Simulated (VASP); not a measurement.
# A few sheets of TaSeS: what the settings do to the level below the vacuum

Aim: find which settings matter for a slab model of a few sheets of TaSeS, and what they cost.

Calculated with VASP 6.6.1; PBEsol; plane waves and PAW (S, Ta, Se), in the first sound run; inputs show where later runs differ.

Most raw output is cut from this account.

### 1. Set-up

The cell holds 6 atoms: 2 S, 2 Ta and 2 Se. Its edges and angles: a = 3.433 Å, b = 3.433 Å, c = 24.610 Å, α = 90.0°, β = 90.0°, γ = 120.0°. It derives from TaSeS. A few sheets cut from a layered arrangement of the crystal. Vacuum lies along c.

Structure file:

```xyz
6
Lattice="3.4333 0.0000 0.0000 -1.7167 2.9733 0.0000 0.0000 0.0000 24.6101" Properties=species:S:1:pos:R:3
S     0.0000    1.9822   17.1101
S     0.0000    1.9822   10.7101
Ta    0.0000    0.0000   15.6067
Ta    0.0000    0.0000    9.2068
Se    1.7167    0.9911   13.8999
Se    1.7167    0.9911    7.5000
```

### 2. The base run

The base run sets the number that all others are held against.

INCAR

```
SYSTEM = TaSeS
PREC = Normal
ENCUT = 350
EDIFF = 1E-06
NELM = 120
ISMEAR = 0
SIGMA = 0.05
LREAL = .FALSE.
ALGO = Normal
GGA = PS
NBANDS = 23
LORBIT = 11
LWAVE = .FALSE.
LCHARG = .FALSE.
KPAR = 4
IDIPOL = 3
LDIPOL = .TRUE.
DIPOL = 0.5 0.5 0.501
LVHAR = .TRUE.
LVACPOTAV = .TRUE.
NEDOS = 1500
```

POSCAR

```
TaSeS
1.0
    3.4333277680      0.0000000000      0.0000000000
   -1.7166638840      2.9733490670      0.0000000000
    0.0000000000      0.0000000000     24.6100817206
S Ta Se
2 2 2
Direct
    0.3333333330      0.6666666670      0.6952468470
    0.3333333330      0.6666666670      0.4351928550
    0.0000000000      0.0000000000      0.6341606840
    0.0000000000      0.0000000000      0.3741066920
    0.6666666670      0.3333333330      0.5648071450
    0.6666666670      0.3333333330      0.3047531530
```

KPOINTS

```
Automatic mesh
0
Gamma
9 9 1
0 0 0
```

The projector-augmented-wave data sets are S, Ta and Se (PBE family, release 64).

Command:

```console
$ mpirun -np 4 vasp_std
```

Wall time 13 s (4 MPI ranks of Intel Xeon Platinum 8259CL at 2.50GHz (Skylake/Cascade Lake), shared host); peak memory 0.77 GiB.

The PAW data sets were made with PBE, which is usual practice but a small mismatch for other functionals. The data set Ta keeps the semicore shell frozen, which is cheaper and a little less accurate.

Numbers from this step:

```yaml
electronic_cycles: 29
electrons: 34
free_energy_toten: -47.15 eV
energy_at_zero_smearing: -47.15 eV
fermi_energy: -0.0975 eV
labelled_metallic_from_the_levels_on_this_mesh: yes
dipole_moment: 0, 0, 0.02004 e·Å
vacuum_levels: 5.093, 4.738 eV
work_functions_of_the_upper_and_lower_face: 5.191, 4.836 eV
highest_filled_level_below_the_vacuum: 5.191 eV
```

Zero at the Fermi level. The planar average of the electrostatic potential by height:

```
height (Å)  planar average of the electrostatic potential (eV)
       0.0                                                5.01
       0.5                                                4.84
       1.0                                                4.84
       1.5                                                4.84
       2.0                                                4.84
       2.5                                                4.84
       3.0                                                4.84
       3.5                                                4.84
       4.0                                                4.83
       4.5                                                4.83
       5.0                                                4.81
       5.5                                                4.72
       6.0                                                4.31
       6.5                                                2.47
       7.0                                               -5.45
       7.5                                               -9.06
       8.0                                               -7.73
       8.5                                               -4.83
       9.0                                               -7.74
       9.5                                               -7.42
      10.0                                               -5.96
      10.5                                               -11.5
      11.0                                               -8.81
      11.5                                                1.59
      12.0                                                4.28
      12.5                                                4.20
      13.0                                                1.67
      13.5                                               -6.90
      14.0                                               -9.19
      14.5                                               -6.70
      15.0                                               -5.43
      15.5                                               -8.05
      16.0                                               -6.92
      16.5                                               -6.74
      17.0                                               -12.1
      17.5                                               -6.68
      18.0                                                2.66
      18.5                                                4.67
      19.0                                                5.09
      19.5                                                5.17
      20.0                                                5.19
      20.5                                                5.19
      21.0                                                5.19
      21.5                                                5.19
      22.0                                                5.19
      22.5                                                5.19
      23.0                                                5.19
      23.5                                                5.19
      24.0                                                5.19
      24.5                                                5.09
```

Density of states in the PAW spheres, an atom over height of the layer and energy from the Fermi level.

Ten even steps from '0' (0.00 states/eV) to '9' (1.58 states/eV), each cell a mean:
```
040040
161171
030030
020020
010010
421422
211211
543543
432322
243253
496496
364364
242132
343353
243242
132131
121121
010010
000000
000000
000000
000000
```
Columns: height of the layer (Å) from 7.5 to 17.1 (not evenly spaced); rows upwards: energy from the Fermi level (eV) from -7.9 to 0.5.

Force by atom:

```
atom  x (eV/Å)  y (eV/Å)  z (eV/Å)   size
  S1     0.000     0.000    -0.533  0.533
  S2     0.000     0.000    -0.471  0.471
 Ta3     0.000     0.000     0.042  0.042
 Ta4     0.000     0.000     0.053  0.053
 Se5     0.000     0.000     0.432  0.432
 Se6     0.000     0.000     0.477  0.477
```

The highest filled level lies 5.19 eV below the vacuum at the upper face.

Only the dipole across the slab is computed (IDIPOL = 3); zeros along the plane are no results.

The map of layer states is cut here 0.5 eV above the Fermi level, so it leaves out the states above that.

VASP counts the dipole in electrons times Å, so a positive number points the physical dipole along −c.

### 3. Another mesh, mesh points along a 3, k-mesh 3×3×1

The mesh decides how well the Fermi level or the band edge is found.

Edit INCAR of step 2 so:

```diff
@@ -14,3 +14,3 @@
 LCHARG = .FALSE.
-KPAR = 4
+NCORE = 4
 IDIPOL = 3
@@ -20,2 +20 @@
 LVACPOTAV = .TRUE.
-NEDOS = 1500
```

POSCAR is that of step 2.

KPOINTS

```
Automatic mesh
0
Gamma
3 3 1
0 0 0
```

Command:

```console
$ mpirun -np 4 vasp_std
```

Run time: 5.4 s. Hardware: 4 MPI ranks; peak memory 0.47 GiB.

Numbers from this step:

```yaml
free_energy_toten: -47.07 eV
energy_at_zero_smearing: -47.06 eV
fermi_energy: -0.384 eV
dipole_moment: 0, 0, 0.03315 e·Å
vacuum_levels: 5.226, 4.639 eV
work_functions_of_the_upper_and_lower_face: 5.61, 5.023 eV
highest_filled_level_below_the_vacuum: 5.61 eV
```

Force by atom:

```
atom  x (eV/Å)  y (eV/Å)  z (eV/Å)   size
  S1     0.000     0.000    -0.300  0.300
  S2     0.000     0.000    -0.310  0.310
 Ta3     0.000     0.000     0.075  0.075
 Ta4     0.000     0.000     0.020  0.020
 Se5     0.000     0.000     0.220  0.220
 Se6     0.000     0.000     0.295  0.295
```

Against the base run its depth below the vacuum changes by +0.42 eV and the energy by +14.4 meV an atom.

### 4. Another mesh, mesh points along a 6, k-mesh 6×6×1

Edit INCAR of step 3 so:

```diff
@@ -14,3 +14,3 @@
 LCHARG = .FALSE.
-NCORE = 4
+KPAR = 4
 IDIPOL = 3
```

POSCAR is that of step 3.

KPOINTS

```
Automatic mesh
0
Gamma
6 6 1
0 0 0
```

Command:

```console
$ mpirun -np 4 vasp_std
```

Wall time 10 s (4 MPI ranks); peak memory 0.74 GiB; 35 s of CPU time.

Against the base run its depth below the vacuum changes by -0.12 eV and the energy by +12.1 meV an atom.

### 5. Another mesh, mesh points along a 12, k-mesh 12×12×1

INCAR is that of step 4.

POSCAR is that of step 4.

KPOINTS

```
Automatic mesh
0
Gamma
12 12 1
0 0 0
```

Command:

```console
$ mpirun -np 4 vasp_std
```

The job ended after 17 s (4 MPI ranks; peak memory 0.84 GiB).

Against the base run its depth below the vacuum changes by -0.08 eV and the energy by -2.7 meV an atom.

### 6. The series together

Times are for 4 MPI ranks of Intel Xeon Platinum 8259CL at 2.50GHz (Skylake/Cascade Lake), shared host. The runs compared:

```
no.  mesh points along a  highest filled level below the vacuum (eV)  energy at zero smearing (eV)   time  memory (GiB)
  1                    3                                        5.61                        -47.06  5.4 s          0.47
  2                    6                                       5.066                        -47.08   10 s          0.74
  3                   12                                       5.109                        -47.17   17 s          0.84
```

### 7. Another vacuum, vacuum width 5

Too little vacuum lets the faces of neighbouring images overlap, and too much only costs plane waves.

Edit INCAR of step 5 so:

```diff
@@ -17,3 +17,3 @@
 LDIPOL = .TRUE.
-DIPOL = 0.5 0.5 0.501
+DIPOL = 0.5 0.5 0.502
 LVHAR = .TRUE.
```

POSCAR

```
TaSeS
1.0
    3.4333277680      0.0000000000      0.0000000000
   -1.7166638840      2.9733490670      0.0000000000
    0.0000000000      0.0000000000     14.6100817207
S Ta Se
2 2 2
Direct
    0.3333333330      0.6666666670      0.8288852829
    0.3333333330      0.6666666670      0.3908350299
    0.0000000000      0.0000000000      0.7259881539
    0.0000000000      0.0000000000      0.2879379009
    0.6666666670      0.3333333330      0.6091649701
    0.6666666670      0.3333333330      0.1711147171
```

KPOINTS

```
Automatic mesh
0
Gamma
9 9 1
0 0 0
```

Command:

```console
$ mpirun -np 4 vasp_std
```

Elapsed: 6.8 s, on 4 MPI ranks; peak memory 0.61 GiB.

Numbers from this step:

| Property | Result |
| --- | --- |
| electronic cycles | 22 |
| free energy (TOTEN) | -47.15 eV |
| energy at zero smearing | -47.14 eV |
| Fermi energy | 3.272 eV |
| dipole moment | 0, 0, 0.02624 e·Å |

Force by atom:

| atom | x (eV/Å) | y (eV/Å) | z (eV/Å) | size |
| --- | --- | --- | --- | --- |
| S1 | 0.000 | 0.000 | -0.537 | 0.537 |
| S2 | 0.000 | 0.000 | -0.480 | 0.480 |
| Ta3 | 0.000 | 0.000 | 0.049 | 0.049 |
| Ta4 | 0.000 | 0.000 | 0.059 | 0.059 |
| Se5 | 0.000 | 0.000 | 0.429 | 0.429 |
| Se6 | 0.000 | 0.000 | 0.479 | 0.479 |

The program found no flat vacuum in this gap and printed no vacuum level, so no level below the vacuum can be given.

### 8. Another vacuum, vacuum width 8

INCAR is that of step 7.

POSCAR

```
TaSeS
1.0
    3.4333277680      0.0000000000      0.0000000000
   -1.7166638840      2.9733490670      0.0000000000
    0.0000000000      0.0000000000     17.6100817207
S Ta Se
2 2 2
Direct
    0.3333333330      0.6666666670      0.7728573857
    0.3333333330      0.6666666670      0.4094320424
    0.0000000000      0.0000000000      0.6874894989
    0.0000000000      0.0000000000      0.3240641556
    0.6666666670      0.3333333330      0.5905679576
    0.6666666670      0.3333333330      0.2271426143
```

KPOINTS is that of step 7.

Command:

```console
$ mpirun -np 4 vasp_std
```

Elapsed: 7.4 s, on 4 MPI ranks; peak memory 0.67 GiB; 26 s of CPU time.

Against the base run its depth below the vacuum changes by -0.03 eV and the energy by +0.1 meV an atom.

### 9. Another vacuum, vacuum width 24

Edit INCAR of step 8 so:

```diff
@@ -17,3 +17,3 @@
 LDIPOL = .TRUE.
-DIPOL = 0.5 0.5 0.502
+DIPOL = 0.5 0.5 0.501
 LVHAR = .TRUE.
```

POSCAR

```
TaSeS
1.0
    3.4333277680      0.0000000000      0.0000000000
   -1.7166638840      2.9733490670      0.0000000000
    0.0000000000      0.0000000000     33.6100817207
S Ta Se
2 2 2
Direct
    0.3333333330      0.6666666670      0.6429642719
    0.3333333330      0.6666666670      0.4525467047
    0.0000000000      0.0000000000      0.5982355659
    0.0000000000      0.0000000000      0.4078179987
    0.6666666670      0.3333333330      0.5474532953
    0.6666666670      0.3333333330      0.3570357281
```

KPOINTS is that of step 8.

Command:

```console
$ mpirun -np 4 vasp_std
```

Run time: 15 s. Hardware: 4 MPI ranks; peak memory 0.92 GiB.

Against the base run its depth below the vacuum changes by +0.00 eV and the energy by +0.0 meV an atom.

### 10. Comparing the runs

Times are for 4 MPI ranks of Intel Xeon Platinum 8259CL at 2.50GHz (Skylake/Cascade Lake), shared host. Results by setting:

```
no.  vacuum width  electronic cycles  free energy (TOTEN) (eV)   time  memory (GiB)
  1             5                 22                    -47.15  6.8 s          0.61
  2             8                 21                    -47.15  7.4 s          0.67
  3            24                 24                    -47.15   15 s          0.92
```

### 11. A lower cutoff, ENCUT 210

A lower cutoff is cheaper, and the test is whether a potential difference survives it better than the total energy.

Edit INCAR of step 9 so:

```diff
@@ -2,3 +2,3 @@
 PREC = Normal
-ENCUT = 350
+ENCUT = 210
 EDIFF = 1E-06
```

POSCAR

```
TaSeS
1.0
    3.4333277680      0.0000000000      0.0000000000
   -1.7166638840      2.9733490670      0.0000000000
    0.0000000000      0.0000000000     24.6100817206
S Ta Se
2 2 2
Direct
    0.3333333330      0.6666666670      0.6952468470
    0.3333333330      0.6666666670      0.4351928550
    0.0000000000      0.0000000000      0.6341606840
    0.0000000000      0.0000000000      0.3741066920
    0.6666666670      0.3333333330      0.5648071450
    0.6666666670      0.3333333330      0.3047531530
```

KPOINTS is that of step 9.

Command:

```console
$ mpirun -np 4 vasp_std
```

It took 6.2 s on 4 MPI ranks; peak memory 0.56 GiB.

This step gave:

```yaml
electronic_cycles: 26
free_energy_toten: -47.06 eV
energy_at_zero_smearing: -47.06 eV
fermi_energy: -0.086 eV
dipole_moment: 0, 0, 0.01979 e·Å
vacuum_levels: 5.085, 4.734 eV
work_functions_of_the_upper_and_lower_face: 5.171, 4.82 eV
highest_filled_level_below_the_vacuum: 5.171 eV
```

Against the base run its depth below the vacuum changes by -0.02 eV and the energy by +15.2 meV an atom.

### 12. A lower cutoff, ENCUT 280

Edit INCAR of step 11 so:

```diff
@@ -2,3 +2,3 @@
 PREC = Normal
-ENCUT = 210
+ENCUT = 280
 EDIFF = 1E-06
```

POSCAR is that of step 11.

KPOINTS is that of step 11.

Command:

```console
$ mpirun -np 4 vasp_std
```

The job ended after 10 s (4 MPI ranks; peak memory 0.67 GiB; 37 s of CPU time).

Numbers from this step:

```yaml
electronic_cycles: 29
free_energy_toten: -47.13 eV
energy_at_zero_smearing: -47.13 eV
fermi_energy: -0.0965 eV
dipole_moment: 0, 0, 0.02003 e·Å
vacuum_levels: 5.092, 4.736 eV
work_functions_of_the_upper_and_lower_face: 5.188, 4.832 eV
highest_filled_level_below_the_vacuum: 5.188 eV
```

Against the base run its depth below the vacuum changes by -0.00 eV and the energy by +3.2 meV an atom.

### 13. Another smearing width, SIGMA 0.02

The width trades sharpness at the Fermi level against the mesh needed.

Edit INCAR of step 12 so:

```diff
@@ -2,3 +2,3 @@
 PREC = Normal
-ENCUT = 280
+ENCUT = 350
 EDIFF = 1E-06
@@ -6,3 +6,3 @@
 ISMEAR = 0
-SIGMA = 0.05
+SIGMA = 0.02
 LREAL = .FALSE.
```

POSCAR is that of step 12.

KPOINTS is that of step 12.

Command:

```console
$ mpirun -np 4 vasp_std
```

It took 13 s on 4 MPI ranks; peak memory 0.79 GiB; 47 s of CPU time.

This step gave:

```
electronic cycles                          : 28
free energy (TOTEN)                        : -47.15 eV
energy at zero smearing                    : -47.15 eV
Fermi energy                               : -0.1213 eV
dipole moment                              : 0, 0, 0.01998 e·Å
vacuum levels                              : 5.093, 4.738 eV
work functions of the upper and lower face : 5.214, 4.859 eV
highest filled level below the vacuum      : 5.214 eV
```

Against the base run its depth below the vacuum changes by +0.02 eV and the energy by +0.2 meV an atom.

### 14. Another smearing width, SIGMA 0.4

Edit INCAR of step 13 so:

```diff
@@ -6,3 +6,3 @@
 ISMEAR = 0
-SIGMA = 0.02
+SIGMA = 0.4
 LREAL = .FALSE.
```

POSCAR is that of step 13.

KPOINTS is that of step 13.

Command:

```console
$ mpirun -np 4 vasp_std
```

Elapsed: 13 s, on 4 MPI ranks; peak memory 0.78 GiB; 46 s of CPU time.

This step gave:

* free energy (TOTEN): -47.29 eV
* energy at zero smearing: -47.16 eV
* Fermi energy: -0.0502 eV
* dipole moment: 0, 0, 0.02117 e·Å
* vacuum levels: 5.107, 4.732 eV
* work functions of the upper and lower face: 5.157, 4.782 eV
* highest filled level below the vacuum: 5.157 eV

Against the base run its depth below the vacuum changes by -0.03 eV and the energy by -2.0 meV an atom.

### 15. Another level, functional LDA, disp none

This step: LDA; plane waves and PAW (S, Ta, Se) (VASP 6.6.1).

Beside the numerical settings stands the choice of exchange and correlation.

Edit INCAR of step 14 so:

```diff
@@ -6,6 +6,6 @@
 ISMEAR = 0
-SIGMA = 0.4
+SIGMA = 0.05
 LREAL = .FALSE.
 ALGO = Normal
-GGA = PS
+GGA = CA
 NBANDS = 23
```

POSCAR is that of step 14.

KPOINTS is that of step 14.

Command:

```console
$ mpirun -np 4 vasp_std
```

Run time: 12 s. Hardware: 4 MPI ranks; peak memory 0.7 GiB.

The PAW data sets were made with PBE, though LDA sets exist; this is a small mismatch.

This step gave:

```
electronic cycles                          : 29
free energy (TOTEN)                        : -48.90 eV
energy at zero smearing                    : -48.90 eV
Fermi energy                               : -0.2791 eV
dipole moment                              : 0, 0, 0.01895 e·Å
vacuum levels                              : 5.111, 4.775 eV
work functions of the upper and lower face : 5.390, 5.054 eV
highest filled level below the vacuum      : 5.390 eV
```

Force by atom:

```
atom  x (eV/Å)  y (eV/Å)  z (eV/Å)   size
  S1     0.000     0.000    -0.711  0.711
  S2     0.000     0.000    -0.575  0.575
 Ta3     0.000     0.000     0.030  0.030
 Ta4     0.000     0.000     0.050  0.050
 Se5     0.000     0.000     0.545  0.545
 Se6     0.000     0.000     0.662  0.662
```

Against the base run its depth below the vacuum changes by +0.20 eV.

### 16. Another level, functional PBE, disp none

This step: PBE; plane waves and PAW (S, Ta, Se) (VASP 6.6.1).

Edit INCAR of step 15 so:

```diff
@@ -9,3 +9,3 @@
 ALGO = Normal
-GGA = CA
+GGA = PE
 NBANDS = 23
```

POSCAR is that of step 15.

KPOINTS is that of step 15.

Command:

```console
$ mpirun -np 4 vasp_std
```

Run time: 14 s. Hardware: 4 MPI ranks; peak memory 0.79 GiB; 54 s of CPU time.

Against the base run its depth below the vacuum changes by -0.04 eV.

### 17. Another level, functional RPBE, disp none

This step: RPBE; plane waves and PAW (S, Ta, Se) (VASP 6.6.1).

Edit INCAR of step 16 so:

```diff
@@ -9,3 +9,3 @@
 ALGO = Normal
-GGA = PE
+GGA = RP
 NBANDS = 23
```

POSCAR is that of step 16.

KPOINTS is that of step 16.

Command:

```console
$ mpirun -np 4 vasp_std
```

The job ended after 15 s (4 MPI ranks; peak memory 0.79 GiB; 55 s of CPU time).

Against the base run its depth below the vacuum changes by -0.13 eV.

[end of part 1 of 2]

[Lines on the potential files, build, host, timing and source positions are cut from VASP's logs without a mark.]

[Logs are printed without paths, hosts, clocks, repeated set-up lines and the standing remarks that a program may print on its own settings, such as how far it seeks lower states.]

[Hosts, paths, dates, database ids (printed as entryN), source tags and the programs' standing remarks are cut or masked in the printed files.]

[In band tables of VASP the shares of atoms and orbitals are scaled to a sum of 1 inside the atoms' spheres.]

[Runs that stopped without an error message from VASP are left out.]
